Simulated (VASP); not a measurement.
# Co: convergence, phonons at the zone centre

Co, Fd-3m (no. 227), 6 atoms in the cell. PBEsol, zone-centre phonons; PAW potentials Co (PBE set). VASP 6.6.1.

Wanted: optical modes within 5 cm⁻¹.

Geometry: relaxed with this functional.

POSCAR:
```
Co
1.0
    0.0000000000      3.2005907042      3.2005907042
    3.2005907042      0.0000000000      3.2005907042
    3.2005907042      3.2005907042      0.0000000000
Co
6
Direct
    0.1250000000      0.1250000000      0.1250000000
    0.6250000000      0.1250000000      0.1250000000
    0.1250000000      0.6250000000      0.1250000000
    0.1250000000      0.1250000000      0.6250000000
    0.5000000000      0.5000000000      0.5000000000
    0.7500000000      0.7500000000      0.7500000000
```

The series start from Plane-wave cutoff (eV): 350; k mesh: 8x8x8; Smearing width (eV): 0.2; Precision mode: Accurate; Electronic algorithm: Normal. Each series keeps the choices made before it, and each single choice may use up half of a tolerance.

## Plane-wave cutoff (eV)

| Plane-wave cutoff (eV) | Optical modes, largest deviation (cm⁻¹) | SCF iterations | Time (s) |
|---|---|---|---|
| 220 | 20.5 | 66 | 168 |
| 270 | 2.1 | 64 | 191 |
| 350 | 1.7 | 64 | 329 |
| 400 | 0.6 | 64 | 490 |
| 490 (reference) | 0.0 | 65 | 522 |

## k mesh

| k mesh | Optical modes, largest deviation (cm⁻¹) | SCF iterations | Time (s) |
|---|---|---|---|
| 4x4x4 | 16.2 | 63 | 55 |
| 6x6x6 | 13.4 | 64 | 92 |
| 8x8x8 | 3.4 | 64 | 191 |
| 10x10x10 | 1.7 | 65 | 268 |
| 14x14x14 (reference) | 0.0 | 64 | 671 |

## Smearing width (eV)

| Smearing width (eV) | Optical modes, largest deviation (cm⁻¹) | SCF iterations | Time (s) |
|---|---|---|---|
| 0.2 | 0.0 | 65 | 268 |
| 0.1 | 8.3 | 66 | 287 |
| 0.05 | 7.3 | 66 | 298 |
| 0.3 | 16.8 | 64 | 288 |

These runs use the 10 × 10 × 10 mesh.

## Precision mode

| Precision mode | Optical modes, largest deviation (cm⁻¹) | SCF iterations | Time (s) |
|---|---|---|---|
| Accurate | 0.0 | 65 | 268 |
| Normal | 3.9 | 66 | 240 |
| Single | 50.3 | 65 | 342 |

## Electronic algorithm

| Electronic algorithm | Optical modes, largest deviation (cm⁻¹) | SCF iterations | Time (s) |
|---|---|---|---|
| Normal | 0.0 | 65 | 268 |
| Fast | 2.2 | 66 | 314 |
| All | 0.8 | 102 | 446 |

## Question

The rows run from the loosest to the tightest (no order: smearing width, precision mode, electronic algorithm). For each series: choose the loosest value from which every tighter one stays within half of the tolerance; where there is no order, keep the first row unless others stay within half of the tolerance and take at least 30 % less time, and then take the fastest.

## Answer

- Plane-wave cutoff (eV): 270
- k mesh: 10x10x10
- Smearing width (eV): 0.2
- Precision mode: Accurate
- Electronic algorithm: Normal

## All choices together

| Input | Optical modes, largest deviation (cm⁻¹) | Time (s) |
|---|---|---|
| program defaults, k mesh 4x4x4 (naive) | 16.2 | 24 |
| chosen settings | 2.2 | 268 |
| reference settings throughout | 0.0 | 2578 |

The tolerance is met.

## The input

INCAR:
```
PREC     = Accurate       # precision mode
ENCUT    = 270            # plane-wave cutoff, eV
EDIFF    = 1E-7           # SCF threshold, eV
ISMEAR   = 1              # smearing method
SIGMA    = 0.2            # smearing width, eV
LREAL    = F              # projectors in reciprocal space
LASPH    = T              # aspherical terms in the spheres
ALGO     = Normal         # electronic algorithm
NELM     = 120            # most SCF steps
LWAVE    = F              # write WAVECAR
LCHARG   = F              # write CHGCAR
GGA      = PS             # functional
ISPIN    = 2              # spin polarisation
MAGMOM   = 2 2 2 2 2 2    # initial moments
LORBIT   = 11             # projections on sites
LMAXMIX  = 4              # l up to which the mixer works
IBRION   = 6              # ionic algorithm
NFREE    = 2            
POTIM    = 0.015          # step
NSW      = 1              # ionic steps
ISIF     = 2              # what is computed and relaxed
KPAR     = 4             
```

KPOINTS:
```
Automatic mesh
0
Gamma
  10 10 10
  0 0 0
```

Commands:
```
cat potpaw_PBE.64/Co/POTCAR > POTCAR
mpirun -np 4 vasp_std > vasp.out
```

Limits: smearing widths are judged against 0.2 eV, not against zero width; the cell was relaxed beforehand at a higher cutoff and on a dense mesh; whether these settings would do for relaxing it wasn't tried.

The chosen input took VASP 6.6.1 268 s on 4 cores (Intel Xeon Platinum 8259CL @ 2.50GHz (Skylake/Cascade Lake)), a shared host.

## An input that fails: band parallelism (NCORE) with displacements that lower the symmetry

VASP's message: VASP internal routines have requested a change of the k-point set. Unfortunately, this is only possible if NPAR=number of nodes. Please remove the tag NPAR from the INCAR file and restart the ….

Changes against the starting input:
```
- KPAR = 4
+ KPAR = 1
+ NCORE = 2
```
